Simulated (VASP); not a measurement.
# GaAs (F-43m) in VASP: further runs, part 3 of 3

VASP 6.6.1. The steps go on from the part before.

## 5. Xc static, LDA (VWN5) (ALGO and mixing = Fast; last atom moved by 0.05 Å along a1+a2+a3)

POSCAR.step1 reads:

```
GaAs
1.0
    0.0000000000      2.8548404342      2.8548404342
    2.8548404342      0.0000000000      2.8548404342
    2.8548404342      2.8548404342      0.0000000000
As Ga
1 1
Direct
    0.7500000000      0.7500000000      0.7500000000
    0.0000000000      0.0000000000      0.0000000000
```

POSCAR.step2 reads:

```
GaAs
1.0
    0.0000000000      2.8268500000      2.8268500000
    2.8268500000      0.0000000000      2.8268500000
    2.8268500000      2.8268500000      0.0000000000
As Ga
1 1
Direct
    0.7500000000      0.7500000000      0.7500000000
    0.0051059500      0.0051059500      0.0051059500
```

INCAR reads:

```
SYSTEM = GaAs
PREC = Normal
ENCUT = 520
EDIFF = 1E-6
ISMEAR = 0
SIGMA = 0.02
LREAL = .False.
LASPH = .False.
GGA_COMPAT = .False.
ALGO = Fast
NELM = 150
ISIF = 2
LWAVE = .False.
LCHARG = .False.
GGA = VW
NBANDS = 16
KPAR = 2
```

KPOINTS reads:

```
Automatic mesh
0
Gamma
  7 7 7
  0 0 0
```

Potentials or basis: VASP PAW LDA potentials, release 64 (As, Ga_d).

Started as:

```sh
$ cat potpaw_LDA.64/As/POTCAR potpaw_LDA.64/Ga_d/POTCAR > POTCAR
$ cp POSCAR.step1 POSCAR
$ mpirun -np 2 vasp_std > vasp.out
$ rm WAVECAR CHG
$ cp POSCAR.step2 POSCAR
$ mpirun -np 2 vasp_std > vasp.out
```

OUTCAR:

```text
SYSTEM = GaAs
   PREC = Normal
   ENCUT = 520
   EDIFF = 1E-6
   ISMEAR = 0
   LREAL = .False.
   LASPH = .False.
   NELM = 150
   ISIF = 2
   GGA = VW

 Found     44 irreducible k-points:

 Following reciprocal coordinates:
            Coordinates               Weight
  0.000000  0.000000  0.000000      1.000000
  0.142857  0.000000  0.000000      6.000000
  0.142857  0.142857  0.142857      2.000000
  0.285714  0.000000  0.000000      6.000000
  0.285714  0.285714  0.285714      2.000000
  0.428571  0.000000  0.000000      6.000000
   k-points           NKPTS =     44   k-points in BZ     NKDIM =     44   number of bands    NBANDS=     16
   number of dos      NEDOS =    301   number of ions     NIONS =      2
   total plane-waves  NPLWV =  13824
   dimension x,y,z NGX =    24 NGY =   24 NGZ =   24
   dimension x,y,z NGXF=    48 NGYF=   48 NGZF=   48
   ions per type =               1   1
   NGX,Y,Z   is equivalent  to a cutoff of   9.98,  9.98,  9.98 a.u.
   NGXF,Y,Z  is equivalent  to a cutoff of  19.96, 19.96, 19.96 a.u.
 SYSTEM =  GaAs
   PREC   = normal    normal or accurate (medium, high low for compatibility)
   ISTART =      0    job   : 0-new  1-cont  2-samecut
   ICHARG =      2    charge: 1-file 2-atom 10-const
   ISPIN  =      1    spin polarized calculation?
   LNONCOLLINEAR =      F non collinear calculations
   LSORBIT =      F    spin-orbit coupling
   LASPH  =      F    aspherical Exc in radial PAW
   ENCUT  =  520.0 eV  38.22 Ry    6.18 a.u.   7.43  7.43  7.43*2*pi/ulx,y,z
   NELM   =    150;   NELMIN=  2; NELMDL= -5     # of ELM steps
[... 59 lines left out ...]
 cond. band min:       4.0759539056   @ k =   0.0000   0.0000   0.0000
 fundamental gap:      0.1145990130
 Fermi energy:         4.0186532888

 k-point     1 :       0.0000    0.0000    0.0000
  band No.  band energies     occupation
      1     -11.1634      2.00000
      2     -11.1634      2.00000
      3     -11.1557      2.00000
      4     -11.0825      2.00000
      5     -11.0825      2.00000
      6      -8.9916      2.00000
[... 91 lines left out ...]
      3     -11.1378      2.00000
      4     -11.0799      2.00000
      5     -11.0789      2.00000
      6      -7.3626      2.00000
[... 8 lines left out ...]
     15      14.6565      0.00000
     16      14.8087      0.00000

 [... further k-points ...]
[... 5 lines left out ...]
  --------------------------------------------------------------------------------------
  -------------------------------------------------------------------------------------
  Total       -0.5221849     -0.5221849     -0.5221849     -0.1716455     -0.1716455     -0.1716455
  in kB      -18.5181068    -18.5181068    -18.5181068     -6.0870181     -6.0870181     -6.0870181
  external PRESSURE =     -18.5181068 kB  Pullay stress =       0.0000000 kB

 VOLUME and BASIS-vectors are now :
 -----------------------------------------------------------------------------
  energy-cutoff  :      520.00
  volume of cell :       45.18
      direct lattice vectors                 reciprocal lattice vectors
     0.000000000  2.826850000  2.826850000    -0.176875321  0.176875321  0.176875321
     2.826850000  0.000000000  2.826850000     0.176875321 -0.176875321  0.176875321
     2.826850000  2.826850000  0.000000000     0.176875321  0.176875321 -0.176875321

 POSITION                                       TOTAL-FORCE (eV/Angst)
 -----------------------------------------------------------------------------------
      4.24027      4.24027      4.24027         0.241082      0.241082      0.241082
      0.02887      0.02887      0.02887        -0.241082     -0.241082     -0.241082
 -----------------------------------------------------------------------------------
    total drift:                               -0.000173     -0.000173     -0.000174

  FREE ENERGIE OF THE ION-ELECTRON SYSTEM (eV)
  ---------------------------------------------------
  free  energy   TOTEN  =        -9.5159864768 eV

  energy  without entropy=       -9.5159864588  energy(sigma->0) =       -9.51598647
```

OUTCAR.step1:

```text
SYSTEM = GaAs
   PREC = Normal
   ENCUT = 520
   EDIFF = 1E-6
   ISMEAR = 0
   LREAL = .False.
[... 233 lines left out ...]
      4.28226      4.28226      4.28226        -0.000000     -0.000000     -0.000000
      0.00000      0.00000      0.00000         0.000000      0.000000      0.000000
 -----------------------------------------------------------------------------------
    total drift:                               -0.000002     -0.000002     -0.000002

  FREE ENERGIE OF THE ION-ELECTRON SYSTEM (eV)
  ---------------------------------------------------
  free  energy   TOTEN  =        -9.5032859732 eV

  energy  without entropy=       -9.5032789031  energy(sigma->0) =       -9.50328244
```

OSZICAR.step1:

```text
N       E                     dE             d eps       ncg     rms          rms(c)
DAV:   1     0.845856853075E+02    0.84586E+02   -0.89739E+03   664   0.152E+03
DAV:   2    -0.267495188870E+01   -0.87261E+02   -0.83305E+02   712   0.324E+02
DAV:   3    -0.961357378429E+01   -0.69386E+01   -0.69119E+01   800   0.682E+01
DAV:   4    -0.972214372232E+01   -0.10857E+00   -0.10855E+00   744   0.933E+00
DAV:   5    -0.972377249351E+01   -0.16288E-02   -0.16287E-02   832   0.103E+00    0.279E+00
RMM:   6    -0.954521814834E+01    0.17855E+00   -0.14520E-01   931   0.315E+00    0.161E+00
RMM:   7    -0.950650911022E+01    0.38709E-01   -0.62015E-02   885   0.119E+00    0.559E-01
RMM:   8    -0.950327734339E+01    0.32318E-02   -0.10318E-02   930   0.910E-01    0.834E-02
RMM:   9    -0.950324647670E+01    0.30867E-04   -0.14807E-03   968   0.380E-01    0.466E-02
RMM:  10    -0.950328825644E+01   -0.41780E-04   -0.28685E-04  1054   0.151E-01    0.211E-02
RMM:  11    -0.950328561239E+01    0.26441E-05   -0.27878E-05   991   0.485E-02    0.538E-03
RMM:  12    -0.950328597320E+01   -0.36081E-06   -0.60338E-06   800   0.213E-02
   1 F= -.95032860E+01 E0= -.95032824E+01  d E =-.707014E-05
```

It took 10 s on 2 MPI ranks of Intel Xeon 6975P-C (Granite Rapids), shared host; peak memory 0.13 GiB.

These settings aren't checked as converged: the numbers below hold their error.

What came out:

| Quantity | Value |
| --- | --- |
| Free energy | -9.5160 eV |
| Pressure | -1.9 GPa |
| Largest force | 0.418 eV/Å |
| Band gap on the k mesh | 0.11 eV, direct |

Caveat: an odd mesh through Γ misses points on the zone boundary, where band edges often lie.
